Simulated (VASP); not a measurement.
# ZrIn (P4/mmm) in VASP: single point with r2SCAN

Aim: the single point of ZrIn with r2SCAN.

Program: VASP 6.6.1. These are calculated values, not measurements. Logs are shortened: lines on timing, memory, paths and dates and some standing lists are left out, and cuts for length are marked.

### Step 1. The cell of the first run

Symmetry: P4/mmm, No. 123, tetragonal system. Conventional cell: a = 3.147 Å, b = 3.147 Å, c = 4.433 Å, α = 90.00°, β = 90.00°, γ = 90.00°. Within 4.1 Å of Zr (site symmetry 4/mmm) lie 8 In at 3.14 Å and 4 Zr at 3.15 Å. Within 4.1 Å of In (site symmetry 4/mmm) lie 8 Zr at 3.14 Å and 4 In at 3.15 Å.

### Step 2. Single point, r2SCAN

File POSCAR:

```
ZrIn
1.0
    3.1465637184      0.0000000000      0.0000000000
    0.0000000000      3.1465637184      0.0000000000
    0.0000000000      0.0000000000      4.4332951389
Zr In
1 1
Direct
    0.0000000000      0.0000000000      0.0000000000
    0.5000000000      0.5000000000      0.5000000000
```

File INCAR.step1:

```
SYSTEM = ZrIn
PREC     = Accurate       ! precision mode
ENCUT    = 520            ! plane-wave cutoff, eV
ISMEAR   = 0              ! smearing method
SIGMA    = 0.1            ! smearing width, eV
LREAL    = .False.        ! projectors in reciprocal space
LASPH    = .True.         ! aspherical terms in the spheres
NELM     = 100            ! most SCF steps
NBANDS   = 20             ! bands
GGA      = PE             ! functional
ALGO     = Normal         ! electronic algorithm
EDIFF    = 1E-4           ! SCF threshold, eV
LWAVE    = .True.         ! write WAVECAR
LCHARG   = .False.        ! write CHGCAR
```

File INCAR.step2:

```
SYSTEM = ZrIn
PREC     = Accurate       ! precision mode
ENCUT    = 520            ! plane-wave cutoff, eV
EDIFF    = 1E-6           ! SCF threshold, eV
ISMEAR   = 0              ! smearing method
SIGMA    = 0.1            ! smearing width, eV
LREAL    = .False.        ! projectors in reciprocal space
LASPH    = .True.         ! aspherical terms in the spheres
NELM     = 100            ! most SCF steps
ALGO     = Normal         ! electronic algorithm
ISIF     = 2              ! what is computed and relaxed
LWAVE    = .False.        ! write WAVECAR
LCHARG   = .False.        ! write CHGCAR
METAGGA  = R2SCAN         ! meta-GGA
LMIXTAU  = .True.       
NBANDS   = 20             ! bands
ISTART   = 1
```

File KPOINTS:

```
regular mesh
0
Gamma
  18 18 12
  0 0 0
```

Potentials or basis: VASP PAW PBE potentials, release 64 (Zr_sv, In_d).

The run is started by

```console
> cat potpaw_PBE.64/Zr_sv/POTCAR potpaw_PBE.64/In_d/POTCAR > POTCAR
> cp INCAR.step1 INCAR
> mpirun -np 1 vasp_std > vasp.out
> cp INCAR.step2 INCAR
> mpirun -np 1 vasp_std > vasp.out
```

OUTCAR:

```text
SYSTEM = ZrIn
   PREC = Accurate
   ENCUT = 520
   EDIFF = 1E-6
   ISMEAR = 0
   LREAL = .False.
   LASPH = .True.
   NELM = 100
   ISIF = 2
   METAGGA = R2SCAN
   ISTART = 1

 ion  position               nearest neighbor table
   1  0.000  0.000  0.000-   2 3.14   2 3.14   2 3.14   2 3.14   2 3.14   2 3.14   2 3.14   2 3.14

   2  0.500  0.500  0.500-   1 3.14   1 3.14   1 3.14   1 3.14   1 3.14   1 3.14   1 3.14   1 3.14

  LATTYP: Found a simple tetragonal cell.
 ALAT       =     3.1465637184
 C/A-ratio  =     1.4089322625

  Lattice vectors:

 A1 = (   3.1465637184,   0.0000000000,   0.0000000000)
 A2 = (   0.0000000000,   3.1465637184,   0.0000000000)
 A3 = (   0.0000000000,   0.0000000000,   4.4332951389)

Analysis of symmetry for initial positions (statically):
=====================================================================
 Subroutine PRICEL returns:
 Original cell was already a primitive cell.

 Routine SETGRP: Setting up the symmetry group for a
 simple tetragonal supercell.

 Subroutine GETGRP returns: Found 16 space group operations
 (whereof 16 operations were pure point group operations)
 out of a pool of 16 trial point group operations.

The static configuration has the point symmetry D_4h.

Analysis of symmetry for dynamics (positions and initial velocities):
=====================================================================
 Subroutine PRICEL returns:
 Original cell was already a primitive cell.

 Routine SETGRP: Setting up the symmetry group for a
 simple tetragonal supercell.

 Subroutine GETGRP returns: Found 16 space group operations
 (whereof 16 operations were pure point group operations)
 out of a pool of 16 trial point group operations.

The dynamic configuration has the point symmetry D_4h.

 Subroutine INISYM returns: Found 16 space group operations
 (whereof 16 operations are pure point group operations),
 and found     1 'primitive' translations

----------------------------------------------------------------------------------------

                                     Primitive cell

  volume of cell :      43.8934

  direct lattice vectors                    reciprocal lattice vectors
     3.146563718  0.000000000  0.000000000     0.317807008  0.000000000  0.000000000
     0.000000000  3.146563718  0.000000000     0.000000000  0.317807008  0.000000000
     0.000000000  0.000000000  4.433295139     0.000000000  0.000000000  0.225565853

  length of vectors
     3.146563718  3.146563718  4.433295139     0.317807008  0.317807008  0.225565853

  position of ions in fractional coordinates (direct lattice)
     0.000000000  0.000000000  0.000000000
     0.500000000  0.500000000  0.500000000

  ion indices of the primitive-cell ions
   primitive index   ion index
                 1           1
                 2           2

----------------------------------------------------------------------------------------

 KPOINTS: regular mesh

Automatic generation of k-mesh.
 Grid dimensions read from file:
 generate k-points for:   18   18   12

 Generating k-lattice:

  Cartesian coordinates                     Fractional coordinates (reciprocal lattice)
     0.017655945  0.000000000  0.000000000     0.055555556  0.000000000  0.000000000
     0.000000000  0.017655945  0.000000000     0.000000000  0.055555556  0.000000000
     0.000000000  0.000000000  0.018797154     0.000000000  0.000000000  0.083333333

  Length of vectors
     0.017655945  0.017655945  0.018797154

  Shift w.r.t. Gamma in fractional coordinates (k-lattice)
     0.000000000  0.000000000  0.000000000

 Subroutine IBZKPT returns following result:
 ===========================================

 Found    385 irreducible k-points:

 Following reciprocal coordinates:
            Coordinates               Weight
  0.000000  0.000000  0.000000      1.000000
  0.055556  0.000000  0.000000      4.000000
  0.111111  0.000000  0.000000      4.000000
  0.166667  0.000000  0.000000      4.000000
  0.222222  0.000000  0.000000      4.000000
  0.277778  0.000000  0.000000      4.000000
[... 16 lines left out ...]
  0.277778  0.111111  0.000000      8.000000
  0.333333  0.111111  0.000000      8.000000
 [... further k-points ...]
   k-points           NKPTS =    385   k-points in BZ     NKDIM =    385   number of bands    NBANDS=     20
   number of dos      NEDOS =    301   number of ions     NIONS =      2
   total plane-waves  NPLWV =  20736
   dimension x,y,z NGX =    24 NGY =   24 NGZ =   36
   dimension x,y,z NGXF=    48 NGYF=   48 NGZF=   72
   ions per type =               1   1
   NGX,Y,Z   is equivalent  to a cutoff of  12.68, 12.68, 13.50 a.u.
   NGXF,Y,Z  is equivalent  to a cutoff of  25.36, 25.36, 27.00 a.u.
 SYSTEM =  ZrIn
   PREC   = accura    normal or accurate (medium, high low for compatibility)
   ISTART =      1    job   : 0-new  1-cont  2-samecut
   ICHARG =      0    charge: 1-file 2-atom 10-const
   ISPIN  =      1    spin polarized calculation?
   LNONCOLLINEAR =      F non collinear calculations
   LSORBIT =      F    spin-orbit coupling
   LASPH  =      T    aspherical Exc in radial PAW
   ENCUT  =  520.0 eV  38.22 Ry    6.18 a.u.   5.85  5.85  8.24*2*pi/ulx,y,z
   NELM   =    100;   NELMIN=  2; NELMDL=  0     # of ELM steps
   EDIFF  = 0.1E-05   stopping-criterion for ELM
   LREAL  =      F    real-space projection
   EDIFFG = 0.1E-04   stopping-criterion for IOM
   NSW    =      0    number of steps for IOM
   IBRION =     -1    ionic relax: 0-MD 1-quasi-New 2-CG
   NFREE  =      0    steps in history (QN), initial steepest desc. (CG)
   ISIF   =      2    stress and relaxation
   ISYM   =      2    0-nonsym 1-usesym 2-fastsym
   POTIM  = 0.5000    time-step for ionic-motion
   TEBEG  =    0.0;   TEEND  =   0.0 temperature during run
   PSTRESS=    0.0 pullay stress
   NELECT =      25.0000    total number of electrons
   NUPDOWN=      -1.0000    fix difference up-down
   EMIN   =  10.00;   EMAX   =-10.00  energy-range for DOS
   EFERMI =   0.00;   METHOD = LEGACY
   ISMEAR =     0;   SIGMA  =   0.10  broadening in eV -4-tet -1-fermi 0-gaus
   EFERMI_NEDOS =   21; number of points for ismear=-14 and -15
   IALGO  =     38    algorithm
   IMIX   =      4    mixing-type and parameters
     AMIX     =   0.40;   BMIX     =  1.00
     AMIX_MAG =   1.60;   BMIX_MAG =  1.00
  volume/ion in A,a.u.               =      21.95       148.10
  Fermi-wavevector in a.u.,A,eV,Ry     =   1.357026  2.564408 25.055406  1.841520
  Thomas-Fermi vector in A             =   2.483980
   LORBIT       =      0    0 simple, 1 ext, 2 COOP (PROOUT), +10 PAW based schemes
   METAGGA = R2SCAN    functional components
   LHFCALC =     F    Hartree Fock is set to
   AEXX    =    0.0000 exact exchange contribution
   IVDW    =     0    specifies the selected vdW correction
   LEPSILON=     F    determine dielectric tensor
   LRPA    =     F    only Hartree local field effects (RPA)
 non-spin polarized calculation
 Gauss-broadening in eV      SIGMA  =   0.10
  energy-cutoff  :      520.00
  volume of cell :       43.89
 maximum number of plane-waves:      1208
 NGX is ok and might be reduce to    24
   NGX = 11   NGY = 11   NGZ = 17

 number of electron      25.0000007 magnetization

 Free energy of the ion-electron system (eV)
  ---------------------------------------------------
  ext. energy  EPLUGINS =         0.00000000
  ---------------------------------------------------
  free energy    TOTEN  =       -46.20044550 eV

  energy without entropy =      -46.19465873  energy(sigma->0) =      -46.19755212

 E-fermi :   9.5344     XC(G=0): -12.2001

 val. band max:        9.5336718994   @ k =   0.4444   0.4444   0.5000
 cond. band min:       9.5424178524   @ k =   0.2222   0.1111   0.3333
 fundamental gap:      0.0087459531
 Fermi energy:         9.5343917128

 k-point     1 :       0.0000    0.0000    0.0000
  band No.  band energies     occupation
      1     -41.0738      2.00000
      2     -18.5963      2.00000
      3     -18.0247      2.00000
      4     -18.0247      2.00000
      5      -5.6930      2.00000
      6      -5.4211      2.00000
[... 12 lines left out ...]
     19      16.8355      0.00000
     20      21.3595      0.00000

 k-point     2 :       0.0556    0.0000    0.0000
  band No.  band energies     occupation
      1     -41.0719      2.00000
      2     -18.5941      2.00000
      3     -18.0458      2.00000
      4     -18.0231      2.00000
      5      -5.6825      2.00000
      6      -5.4146      2.00000
[... 12 lines left out ...]
     19      17.0731      0.00000
     20      21.4638      0.00000

 k-point     3 :       0.1111    0.0000    0.0000
  band No.  band energies     occupation
      1     -41.0663      2.00000
      2     -18.5877      2.00000
      3     -18.1061      2.00000
      4     -18.0182      2.00000
      5      -5.6541      2.00000
      6      -5.3940      2.00000
[... 12 lines left out ...]
     19      17.2080      0.00000
     20      21.7416      0.00000

 k-point     4 :       0.1667    0.0000    0.0000
  band No.  band energies     occupation
      1     -41.0578      2.00000
      2     -18.5779      2.00000
      3     -18.1974      2.00000
      4     -18.0108      2.00000
      5      -5.6162      2.00000
      6      -5.3568      2.00000
[... 12 lines left out ...]
     19      17.4638      0.00000
     20      21.4279      0.00000

 k-point     5 :       0.2222    0.0000    0.0000
  band No.  band energies     occupation
      1     -41.0472      2.00000
      2     -18.5658      2.00000
      3     -18.3076      2.00000
      4     -18.0016      2.00000
      5      -5.5789      2.00000
      6      -5.3023      2.00000
[... 12 lines left out ...]
     19      18.0976      0.00000
     20      20.9243      0.00000
[... 353 lines left out ...]
      6      -5.3438      2.00000
[... 12 lines left out ...]
     19      17.8989      0.00000
     20      22.4538      0.00000

 k-point    22 :       0.2222    0.1111    0.0000
  band No.  band energies     occupation
      1     -41.0399      2.00000
      2     -18.5570      2.00000
      3     -18.2992      2.00000
      4     -18.0806      2.00000
      5      -5.5209      2.00000
      6      -5.2966      2.00000
[... 12 lines left out ...]
     19      17.9922      0.00000
     20      22.2908      0.00000

 k-point    23 :       0.2778    0.1111    0.0000
  band No.  band energies     occupation
      1     -41.0287      2.00000
      2     -18.5440      2.00000
      3     -18.4136      2.00000
      4     -18.0700      2.00000
      5      -5.4871      2.00000
      6      -5.3004      2.00000
[... 12 lines left out ...]
     19      18.0671      0.00000
     20      21.4843      0.00000

 k-point    24 :       0.3333    0.1111    0.0000
  band No.  band energies     occupation
      1     -41.0182      2.00000
      2     -18.5318      2.00000
      3     -18.5193      2.00000
      4     -18.0600      2.00000
      5      -5.4638      2.00000
      6      -5.3335      2.00000
[... 12 lines left out ...]
     19      18.1807      0.00000
     20      20.5473      0.00000

 [... further k-points ...]

------------------------ aborting loop because EDIFF is reached ----------------------------------------

  FORCE on cell =-STRESS in cart. coord.  units (eV):
  Direction    XX          YY          ZZ          XY          YZ          ZX
  --------------------------------------------------------------------------------------
  -------------------------------------------------------------------------------------
  Total        0.0248890      0.0248890      0.0251964      0.0000000     -0.0000000     -0.0000000
  in kB        0.9084875      0.9084875      0.9197074      0.0000000     -0.0000000     -0.0000000
  external PRESSURE =       0.9122275 kB  Pullay stress =       0.0000000 kB

 VOLUME and BASIS-vectors are now :
 -----------------------------------------------------------------------------
  energy-cutoff  :      520.00
  volume of cell :       43.89
      direct lattice vectors                 reciprocal lattice vectors
     3.146563718  0.000000000  0.000000000     0.317807008  0.000000000  0.000000000
     0.000000000  3.146563718  0.000000000     0.000000000  0.317807008  0.000000000
     0.000000000  0.000000000  4.433295139     0.000000000  0.000000000  0.225565853

 POSITION                                       TOTAL-FORCE (eV/Angst)
 -----------------------------------------------------------------------------------
      0.00000      0.00000      0.00000         0.000000      0.000000      0.000000
      1.57328      1.57328      2.21665         0.000000      0.000000      0.000000
 -----------------------------------------------------------------------------------
    total drift:                                0.000000      0.000000     -0.000000

  FREE ENERGIE OF THE ION-ELECTRON SYSTEM (eV)
  ---------------------------------------------------
  free  energy   TOTEN  =       -46.2004455027 eV

  energy  without entropy=      -46.1946587298  energy(sigma->0) =      -46.19755212
```

Run time: 4.5 min. Hardware: 1 thread of Intel Xeon 6975P-C (Granite Rapids), shared host; peak memory 0.44 GiB.

Results:

```
Free energy            : -46.2004 eV
Pressure               : 0.1 GPa
Band gap on the k mesh : zero (an odd number of electrons rules out a gap without spin polarisation)
```

Caveat: the PAW data sets were made with another functional, which shifts forces and pressure a little; spin-orbit coupling is left out, which moves the levels of the heavy elements.
